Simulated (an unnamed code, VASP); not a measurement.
**HfO2: VASP beside the unnamed code**

One calculation is typed for both programs; each brings its own data sets. How far apart do they land? The cell is taken from a series of runs on this material, whose earlier steps may have relaxed, scaled, displaced or heated it; both programs get it as it stands.

Main program and level: unnamed code; plane waves, with VASP 6.6.1 beside it; PBEsol.

## 1. Set-up

Symmetry: R-3m, No. 166, trigonal system. Conventional cell: a = 3.638 Å, b = 3.638 Å, c = 8.532 Å, α = 90.00°, β = 90.00°, γ = 120.00°. Nearest to O lie 4 Hf at 2.15 to 2.21 Å. Hf has 8 O at 2.15 to 2.21 Å nearest. Farther neighbours and most contacts between anions are not listed.

Coordinates:

```cif
data_structure
_symmetry_space_group_name_H-M 'R-3m:H'
_symmetry_Int_Tables_number 166
_cell_length_a 3.6383
_cell_length_b 3.6383
_cell_length_c 8.5322
_cell_angle_alpha 90.000
_cell_angle_beta 90.000
_cell_angle_gamma 120.000
_cell_volume 97.81
loop_
_atom_site_label
_atom_site_type_symbol
_atom_site_symmetry_multiplicity
_atom_site_Wyckoff_symbol
_atom_site_fract_x
_atom_site_fract_y
_atom_site_fract_z
_atom_site_occupancy
O1 O 6 c 0.33333 0.66667 0.91914 1
Hf1 Hf 3 a 0.00000 0.00000 0.00000 1
```

## 2. The unnamed code: zone-centre phonons, PBEsol, pair 1

The unnamed code runs on its PAW soft_1 files.

Second derivatives magnify differences that forces hide, and they need a tight electronic threshold.

input.yaml

```yaml
crystal:
  lattice:
    - [-0.0731011517, 2.4995983905, 2.4995983905]
    - [2.4995983905, -0.0731011517, 2.4995983905]
    - [2.4995983905, 2.4995983905, -0.0731011517]
  atoms:
    - { symbol: O, position: [0.2524732967, 0.2524732967, 0.2524732967] }
    - { symbol: O, position: [0.7475267033, 0.7475267033, 0.7475267033] }
    - { symbol: Hf, position: [0.0, 0.0, 0.0] }
kpoints:
  mp_grid: { grid: [8, 8, 8] }
hamiltonian:
  xc: pbesol
  pseudopotentials: { kind: paw, paw: { folder: soft_1 }, xc_functional: pbe }
scf:
  occupations: { method: fixed }
output:
  eigenvalues: true
phonons:
  method: dfpt
  dielectric: true
  rigid_motions: translations
```

The run is started by

```console
dft run input.yaml --threads 4 --pin off --max-ram 10240MiB --backend cpu --events-out ev --progress --plain --runs-dir out
```

Numbers of over 12 decimals in the logs are rounded to 6 here.

What it wrote:

```text
Engine: dft, x86_64-unknown-linux-gnu
Pseudopotentials: kind: paw
Pseudopotential: O, paw, valence charge 6, recommended cutoff 420 eV (normal), soft_1/O.paw
Pseudopotential: Hf, paw, valence charge 26, recommended cutoff 420 eV (normal), soft_1/Hf.paw
Functional definition: PBEsol
  exchange = pbesol_x
  correlation = pbesol_c
Crystal: 3 atoms, lattice volume = 32.605 Å³
Basis set: ecut = 420 eV, 615 PW (Γ), exchange–correlation on 48×48×48 points (8 copies of the dense FFT grid, shifted against one another)
Bands: 23, of which v1, the nominal top of the filled ones, is band 19 counted from 1 (18 counted from 0)
Symmetry: 12 space group operations
k-points: 150 of 512 (irreducible under 2 space group operations, time reversal used)
Non-local potential: O, projectors of the file, l = 0: 2, l = 1: 2, l = 2: 1
Non-local potential: Hf, projectors of the file, l = 0: 3, l = 1: 2, l = 2: 2, l = 3: 3
PAW form: soft (Blöchl's): semilocal exchange-correlation on the pseudo side does not see the compensation charge
PAW frozen core: O, regenerated for the run's functional, and the local potential with it (the file was generated under x = pbe(κ = 0.804, μ = 0.219515), c = pbe(β = 0.066725))
PAW frozen core: Hf, regenerated for the run's functional, and the local potential with it (the file was generated under x = pbe(κ = 0.804, μ = 0.219515), c = pbe(β = 0.066725))
PAW one-centre angular grid: O, 110 points (default); XC on 64 Gauss nodes
PAW one-centre angular grid: Hf, 590 points (default); XC on 64 Gauss nodes
Initial density: superposition of atomic densities (chi_scale 0.1, normalization cell, long waves kept (reshape's long-wave potential 0.00 eV rms))
Initial wavefunctions: pseudopotential atomic-orbital guess
Functional: x = pbesol(κ = 0.804, μ = 0.123457), c = pbesol(β = 0.046)
SCF iter   1: F=—  HF=-16726.413270 eV  |F-HF|=—  |Δ(HF+E_count)|=         —  Δρ=9.07e-2  dr2=1.96e0  ethr=3.10e-3  ⟨swp⟩=4.0  Hψ=11325  notcnv=0  defer=292
preconditioner: auto → none  [insulator: Δε(μ)=2.979 eV  Ē_g=19.182 eV  n_scr=14 (ndim 8)  ℏωp=39.0 eV  f_vac=0.001  ε∞_Penn≈5.1]
SCF iter   2: F=—  HF=-16725.930091 eV  |F-HF|=—  |Δ(HF+E_count)|=   4.83e-1  Δρ=3.93e-2  dr2=4.53e-1  ethr=3.10e-3  ⟨swp⟩=2.1  Hψ=8108  notcnv=0  defer=258
SCF iter   3: F=—  HF=-16725.836616 eV  |F-HF|=—  |Δ(HF+E_count)|=   9.35e-2  Δρ=2.62e-2  dr2=1.14e-1  ethr=1.19e-3  ⟨swp⟩=2.0  Hψ=5996  notcnv=0  defer=300
SCF iter   4: F=—  HF=-16725.824642 eV  |F-HF|=—  |Δ(HF+E_count)|=   1.20e-2  Δρ=8.86e-3  dr2=1.15e-2  ethr=3.00e-4  ⟨swp⟩=2.0  Hψ=4842  notcnv=0  defer=300
SCF iter   5: F=—  HF=-16725.826636 eV  |F-HF|=—  |Δ(HF+E_count)|=   1.99e-3  Δρ=3.20e-3  dr2=1.27e-3  ethr=3.01e-5  ⟨swp⟩=2.0  Hψ=6656  notcnv=0  defer=300
SCF iter   6: F=—  HF=-16725.826772 eV  |F-HF|=—  |Δ(HF+E_count)|=   1.36e-4  Δρ=4.18e-4  dr2=2.05e-5  ethr=3.35e-6  ⟨swp⟩=2.0  Hψ=5700  notcnv=0  defer=300
SCF iter   7: F=—  HF=-16725.826783 eV  |F-HF|=—  |Δ(HF+E_count)|=   1.10e-5  Δρ=3.01e-5  dr2=1.93e-7  ethr=5.39e-8  ⟨swp⟩=2.5  Hψ=5896  notcnv=0  defer=5
SCF iter   8: F=—  HF=-16725.826784 eV  |F-HF|=—  |Δ(HF+E_count)|=   1.29e-6  Δρ=5.92e-6  dr2=7.14e-9  ethr=5.08e-10  ⟨swp⟩=2.2  Hψ=6334  notcnv=0  defer=1
SCF iter   9: F=—  HF=-16725.826784 eV  |F-HF|=—  |Δ(HF+E_count)|=   2.00e-9  Δρ=1.18e-6  dr2=2.00e-10  ethr=1.88e-11  ⟨swp⟩=2.1  Hψ=6011  notcnv=0  defer=1
SCF iter  10: F=-16725.826784 eV  HF=-16725.826784 eV  |F-HF|=0.00e0  |Δ(HF+E_count)|=  3.02e-10  Δρ=6.06e-8  dr2=5.94e-13  ethr=1.00e-12  ⟨swp⟩=8.2  Hψ=22615  notcnv=0
SCF 1 converged in 10 iterations: F = -16725.826784 eV  dr2 = 5.94e-13
  greatest PAW one-centre occupation: 0.999 electrons in one spin orbital (limit 2), on the Hf atom at site 2 (counted from 0), in its partial waves of l = 3
NSCF: frozen V_eff on 5 k-points
DFPT response loops at Γ: preconditioner auto → none (the input reference at scf.mixing.eps_inf says where Resta's filter doesn't serve); β = 0.50; Broyden in place of MSR1
SCF converged after 10 iterations
Free energy (F): -16725.826784 eV
Harris-Foulkes:  -16725.826784 eV  (|F-HF|=0.00e0)
Internal energy: -16725.826784 eV  (E = F + TS)
E sigma→0 (E₀):  -16725.826784 eV
Fermi energy:    14.654595 eV
--- Per-component energies (eV) ---
  E_band       = 1.052073
  E_kinetic    = 741.158863
  E_local      = -6983.370094  (includes V_loc(G=0)·N_el)
  E_nonlocal   = 176.127725
  E_hartree    = 3327.042170
  E_xc         = -405.620862
  E_vxc        = -435.732443  (∫ρ·V_xc dr)
  E_paw        = -7892.256481  (= ΣΔE_a)
  E_vpaw       = -151.218078  (= ΣTr[D̂ρ^β])
  E_aug_tail   = 0.001729  (compensation charges beyond the density's cutoff)
  E_ewald      = -5690.231467
  E_core_change = 1.321632  (= ΣΔE_core)
  E_smearing   = -0.000000  (= −TS)
  E_closure    = 0.000000  (closes the sum)
  Σ components = -16725.826784   (vs F -16725.826784, Δ=0.00e0)
--- Band table (eV; the first three rows and the last of 150) ---
  k-point 0: bands = [... 15 lower, 9.3281, 13.9749, 14.0632, 14.0632, 18.4392, 18.4392, 20.2436, 24.9477]
  k-point 1: bands = [... 15 lower, 9.6176, 13.5739, 13.7302, 13.7623, 18.6977, 18.7472, 20.8576, 24.2214]
  k-point 2: bands = [... 15 lower, 10.6021, 12.6485, 13.1940, 13.2556, 19.0517, 19.2397, 21.5394, 23.6121]
  k-point 149: bands = [... 15 lower, 11.4639, 11.8859, 12.8172, 12.8172, 19.2712, 19.2712, 22.0260, 23.5446]
--- Phonons (Γ-DFPT): 2 representative perturbations + reference, on 150 of 512 k-points (Σ response iterations 9) ---
  k mesh reduced under 2 symmetry operations, with k and −k counted as one. Each operation leaves every solved perturbation unchanged. A smaller set is not considered because the run solves the response to a homogeneous field
  ASR residual: 1.925e-5 → 0.000e0 eV/Å²; symmetrization residual: 8.206e-7 eV/Å²
  ASR residual per site (eV/Å²): 1.32e-5 1.32e-5 1.92e-5
  Γ frequencies (cm⁻¹): 0.00 0.00 0.00 201.39 201.39 254.36 563.44 563.44 573.39
  ε∞ (high-frequency dielectric tensor):
        5.394310     0.027886     0.027886
        0.027886     5.394310     0.027886
        0.027886     0.027886     5.394310
  ε⁰ (static dielectric tensor: ions relaxed, cell fixed):
       42.229226    -4.542055    -4.542055
       -4.542055    42.229226    -4.542055
       -4.542055    -4.542055    42.229226
  ε⁰ − ε∞ (ionic part):
       36.834916    -4.569941    -4.569941
       -4.569941    36.834916    -4.569941
       -4.569941    -4.569941    36.834916
  softest optical mode at Γ: 201.39 cm⁻¹; the repairs (sum rule, projections) moved no ω² at Γ by more than (0.59 cm⁻¹)²
  Born effective charges Z* (e; rows j = field, columns β = displacement):
    site 0:
        -2.77756   -0.03021   -0.03021
        -0.03021   -2.77756   -0.03021
        -0.03021   -0.03021   -2.77756
    site 1:
        -2.77756   -0.03021   -0.03021
        -0.03021   -2.77756   -0.03021
        -0.03021   -0.03021   -2.77756
    site 2:
         5.55511    0.06042    0.06042
         0.06042    5.55511    0.06042
         0.06042    0.06042    5.55511
  Z* charge neutrality: 5.207e-6 e pre-enforcement
  k-mesh period / interband length: 28.3 Å / 1.38 Å = 20.48 at k = (0.0000, 0.0000, 0.0000), direct gap 4.376 eV — 14 or more, which is no proof of convergence
  optical modes at Γ without the LO–TO term, one row a degenerate level:
      ω (cm⁻¹)  modes    IR ((D/Å)²/amu)
        201.39      2            51.3419
        254.36      1            27.3925
        563.44      2             0.0000
        573.39      1             0.0000
  optical modes at Γ + LO–TO along q̂ = [1.0000, 0.0000, 0.0000]:
      ω (cm⁻¹)  modes    IR ((D/Å)²/amu)
        201.39      1            25.6709
        236.38      1            26.7323
[...]
optical modes at Γ + LO–TO along q̂ = [0.0000, 1.0000, 0.0000]:
      ω (cm⁻¹)  modes    IR ((D/Å)²/amu)
[...]
563.44      2             0.0000
        573.39      1             0.0000
        606.34      1            26.3311
  optical modes at Γ + LO–TO along q̂ = [0.0000, 0.0000, 1.0000]:
      ω (cm⁻¹)  modes    IR ((D/Å)²/amu)
        201.39      1            25.6709
        236.38      1            26.7323
        563.44      2             0.0000
        573.39      1             0.0000
        606.34      1            26.3311
```

Run time: 11 s. Hardware: 4 threads of Intel Xeon Platinum 8559C (Emerald Rapids), shared host; peak memory 0.79 GiB.

The column dr2 measures how far the density is from self-consistency, as an energy; F and HF (Harris–Foulkes) agree once it is small.

(Part 1 of 3 ends here.)

[Lines on the potential files, build, host, timing and source positions are cut from VASP's logs without a mark.]

[Logs are printed without paths, hosts, clocks, repeated set-up lines and the standing remarks that a program may print on its own settings, such as how far it seeks lower states.]

[Hosts, paths, dates, database ids (printed as entryN), source tags and the programs' standing remarks are cut or masked in the printed files.]

[VASP runs that did not converge can be left out without a line of their own.]
